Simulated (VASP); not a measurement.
# AgAu (R-3m) in VASP: single point with PBEsol

Aim: the single point of AgAu with PBEsol.

All numbers are computed with VASP 6.6.1; they aren't measurements. Logs are shortened: lines on timing, memory, paths and dates and some standing lists are left out, and cuts for length are marked.

### Step 1. The cell of the first run

The structure is trigonal, space group R-3m (No. 166). Conventional cell: a = 2.915 Å, b = 2.915 Å, c = 14.192 Å, α = 90.00°, β = 90.00°, γ = 120.00°. Within 3.8 Å of Ag (site symmetry -3m) lie 6 Au at 2.90 Å and 6 Ag at 2.92 Å. Within 3.8 Å of Au (site symmetry -3m) lie 6 Ag at 2.90 Å and 6 Au at 2.92 Å.

### Step 2. Single point, PBEsol, non-collinear spin, zero start, spin-orbit coupling

File INCAR:

```
  PREC = Accurate
  ENCUT = 520
  EDIFF = 1E-6
  ISMEAR = -1
  SIGMA = 0.05
  LREAL = F
  LASPH = T
  NELM = 150
  ALGO = Normal
  ISIF = 2
  LWAVE = F
  LCHARG = T
  MAGMOM = 0 0 0 0 0 0
  LORBIT = 11
  LSORBIT = T
  GGA_COMPAT = F
  LORBMOM = T
  LMAXMIX = 4
  GGA = PS
  LVHAR = T
  NBANDS = 34
```

File KPOINTS:

```
regular mesh
0
Gamma
  8 8 8
```

File POSCAR:

```
AgAu
1.0
    1.4575878671      0.8415387474      4.7306410783
   -1.4575878671      0.8415387474      4.7306410783
    0.0000000000     -1.6830774949      4.7306410783
Ag Au
1 1
Direct
    0.0000000000      0.0000000000      0.0000000000
    0.5000000000      0.5000000000      0.5000000000
```

Potentials or basis: VASP PAW PBE potentials, release 64 (Ag, Au).

Run with:

```
$ cat potpaw_PBE.64/Ag/POTCAR potpaw_PBE.64/Au/POTCAR > POTCAR
$ mpirun -np 1 vasp_ncl > vasp.out
```

OUTCAR:

```text
PREC = Accurate
   ENCUT = 520
   EDIFF = 1E-6
   ISMEAR = -1
   LREAL = F
   LASPH = T
   NELM = 150
   ISIF = 2
   LORBIT = 11
   LSORBIT = T
   GGA = PS

 ion  position               nearest neighbor table
   1  0.000  0.000  0.000-   2 2.90   2 2.90   2 2.90   2 2.90   2 2.90   2 2.90
   2  0.500  0.500  0.500-   1 2.90   1 2.90   1 2.90   1 2.90   1 2.90   1 2.90

  LATTYP: Found a trigonal (rhomboedric) cell.
 ALAT       =     5.0211268522
 COS(alpha) =     0.8314622864

  Lattice vectors:

 A1 = (   1.4575878671,   0.8415387474,   4.7306410783)
 A2 = (  -1.4575878671,   0.8415387474,   4.7306410783)
 A3 = (   0.0000000000,  -1.6830774949,   4.7306410783)

Analysis of symmetry for initial positions (statically):
=====================================================================
 Subroutine PRICEL returns:
 Original cell was already a primitive cell.

 Routine SETGRP: Setting up the symmetry group for a
 trigonal (rhombohedral) supercell.

 Subroutine GETGRP returns: Found 12 space group operations
 (whereof 12 operations were pure point group operations)
 out of a pool of 12 trial point group operations.

The static configuration has the point symmetry D_3d.

Analysis of symmetry for dynamics (positions and initial velocities):
=====================================================================
 Subroutine PRICEL returns:
 Original cell was already a primitive cell.

 Routine SETGRP: Setting up the symmetry group for a
 trigonal (rhombohedral) supercell.

 Subroutine GETGRP returns: Found 12 space group operations
 (whereof 12 operations were pure point group operations)
 out of a pool of 12 trial point group operations.

The dynamic configuration has the point symmetry D_3d.

Analysis of structural, dynamic, and magnetic symmetry:
=====================================================================
 Subroutine PRICEL returns:
 Original cell was already a primitive cell.

 Routine SETGRP: Setting up the symmetry group for a
 trigonal (rhombohedral) supercell.

 Subroutine GETGRP returns: Found 12 space group operations
 (whereof 12 operations were pure point group operations)
 out of a pool of 12 trial point group operations.

The overall configuration has the point symmetry D_3d.

[... 1067 lines left out ...]
      0.00000      0.00000      0.00000        -0.000000      0.000000      0.000000
      0.00000     -0.00000      7.09596         0.000000      0.000000      0.000000
 -----------------------------------------------------------------------------------
    total drift:                               -0.000000     -0.000000     -0.000000

  FREE ENERGIE OF THE ION-ELECTRON SYSTEM (eV)
  ---------------------------------------------------
  free  energy   TOTEN  =        -7.5776233671 eV

  energy  without entropy=       -7.5703977504  energy(sigma->0) =       -7.57401056

 orbital moment (x)

 # of ion     p       d       tot
 ----------------------------------------
  1        -0.000   0.000   0.000
  2        -0.000  -0.000  -0.000
 ----------------------------------------
           -0.000  -0.000  -0.000

 orbital moment (y)

 # of ion     p       d       tot
 ----------------------------------------
  1         0.000   0.000   0.000
  2        -0.000   0.000  -0.000
 ----------------------------------------
            0.000   0.000   0.000

 orbital moment (z)

 # of ion     p       d       tot
 ----------------------------------------
  1         0.000   0.000   0.000
  2        -0.000   0.000  -0.000
 ----------------------------------------
           -0.000   0.000  -0.000

 Spin-Orbit-Coupling matrix elements

 Ion:    1  E_soc:     -0.0582076
 l=   1
     0.0000000    -0.0020549    -0.0019692
    -0.0020549     0.0000000    -0.0020549
    -0.0019692    -0.0020549     0.0000000
 l=   2
     0.0000000    -0.0015708     0.0000000    -0.0015708    -0.0057652
    -0.0015708     0.0000000    -0.0047492    -0.0014780    -0.0015708
     0.0000000    -0.0047492     0.0000000    -0.0047492     0.0000000
    -0.0015708    -0.0014780    -0.0047492     0.0000000    -0.0015708
    -0.0057652    -0.0015708     0.0000000    -0.0015708     0.0000000
 l=   3
     0.0000000     0.0000000     0.0000000     0.0000000     0.0000000     0.0000000     0.0000000
     0.0000000     0.0000000     0.0000000     0.0000000     0.0000000     0.0000000     0.0000000
     0.0000000     0.0000000     0.0000000     0.0000000     0.0000000     0.0000000     0.0000000
     0.0000000     0.0000000     0.0000000     0.0000000     0.0000000     0.0000000     0.0000000
     0.0000000     0.0000000     0.0000000     0.0000000     0.0000000     0.0000000     0.0000000
     0.0000000     0.0000000     0.0000000     0.0000000     0.0000000     0.0000000     0.0000000
     0.0000000     0.0000000     0.0000000     0.0000000     0.0000000     0.0000000     0.0000000

 Ion:    2  E_soc:     -0.5717583
 l=   1
     0.0000000    -0.0255941    -0.0259238
    -0.0255941     0.0000000    -0.0255941
    -0.0259238    -0.0255941     0.0000000
 l=   2
     0.0000000    -0.0134432     0.0000000    -0.0134432    -0.0588666
    -0.0134432     0.0000000    -0.0415191    -0.0130896    -0.0134432
     0.0000000    -0.0415191     0.0000000    -0.0415191     0.0000000
    -0.0134432    -0.0130896    -0.0415191     0.0000000    -0.0134432
    -0.0588666    -0.0134432     0.0000000    -0.0134432     0.0000000
 l=   3
     0.0000000     0.0000000     0.0000000     0.0000000     0.0000000     0.0000000     0.0000000
     0.0000000     0.0000000     0.0000000     0.0000000     0.0000000     0.0000000     0.0000000
     0.0000000     0.0000000     0.0000000     0.0000000     0.0000000     0.0000000     0.0000000
     0.0000000     0.0000000     0.0000000     0.0000000     0.0000000     0.0000000     0.0000000
     0.0000000     0.0000000     0.0000000     0.0000000     0.0000000     0.0000000     0.0000000
     0.0000000     0.0000000     0.0000000     0.0000000     0.0000000     0.0000000     0.0000000
     0.0000000     0.0000000     0.0000000     0.0000000     0.0000000     0.0000000     0.0000000

 total charge

# of ion       s       p       d       tot
------------------------------------------
    1        0.391   0.301   9.154   9.846
    2        0.554   0.343   8.712   9.609
--------------------------------------------------
tot          0.946   0.644  17.865  19.455

 magnetization (x)

# of ion       s       p       d       tot
------------------------------------------
    1        0.000   0.000   0.000   0.000
    2       -0.000   0.000   0.000   0.000
--------------------------------------------------
tot         -0.000   0.000   0.000   0.000

 magnetization (y)

# of ion       s       p       d       tot
------------------------------------------
    1        0.000   0.000   0.000   0.000
    2       -0.000   0.000   0.000  -0.000
--------------------------------------------------
tot         -0.000   0.000   0.000  -0.000

 magnetization (z)

# of ion       s       p       d       tot
------------------------------------------
    1        0.000   0.000   0.000   0.000
    2        0.000   0.000   0.000   0.000
--------------------------------------------------
tot          0.000   0.000   0.000   0.000
```

OSZICAR:

```text
N       E                     dE             d eps       ncg     rms          rms(c)
DAV:   1     0.147254683894E+03    0.14725E+03   -0.11060E+04  4420   0.126E+03
DAV:   2    -0.433582073366E+01   -0.15159E+03   -0.14166E+03  4696   0.304E+02
DAV:   3    -0.827927504049E+01   -0.39435E+01   -0.39060E+01  5154   0.530E+01
DAV:   4    -0.830220869874E+01   -0.22934E-01   -0.22924E-01  4912   0.393E+00
DAV:   5    -0.830244380521E+01   -0.23511E-03   -0.23510E-03  4886   0.431E-01    0.110E+01
DAV:   6    -0.761352109486E+01    0.68892E+00   -0.16006E+00  4692   0.127E+01    0.684E+00
DAV:   7    -0.758409460474E+01    0.29426E-01   -0.55065E-02  4842   0.258E+00    0.356E+00
DAV:   8    -0.757776467248E+01    0.63299E-02   -0.46170E-03  4718   0.860E-01    0.110E+00
DAV:   9    -0.757762554490E+01    0.13913E-03   -0.23007E-04  4984   0.252E-01    0.970E-02
DAV:  10    -0.757761940145E+01    0.61434E-05   -0.47414E-05  4708   0.903E-02    0.355E-02
DAV:  11    -0.757762257063E+01   -0.31692E-05   -0.88164E-06  4720   0.306E-02    0.208E-02
DAV:  12    -0.757762336705E+01   -0.79642E-06   -0.84067E-07  3494   0.106E-02
   1 F= -.75776234E+01 E0= -.75740106E+01  d E =-.722562E-02  mag=    -0.0000    -0.0000    -0.0000
```

Wall time 4.1 min (1 thread of AMD EPYC 9R45 (Zen 5), shared host); peak memory 0.49 GiB.

Results:

```yaml
Free_energy: -7.5776 eV
Pressure: -5.3 GPa
Net_moment: 0.00 μB per cell
Valence_electrons_inside_the_program's_atomic_spheres: Ag 9.85; Au 9.61
```

Moments on the atoms (μB; x, y, z):
```
Ag  0.00 0.00 0.00
Au  0.00 0.00 0.00
```

Caveat: the cell stands under tension; the PAW data sets were made with another functional, which shifts forces and pressure a little.
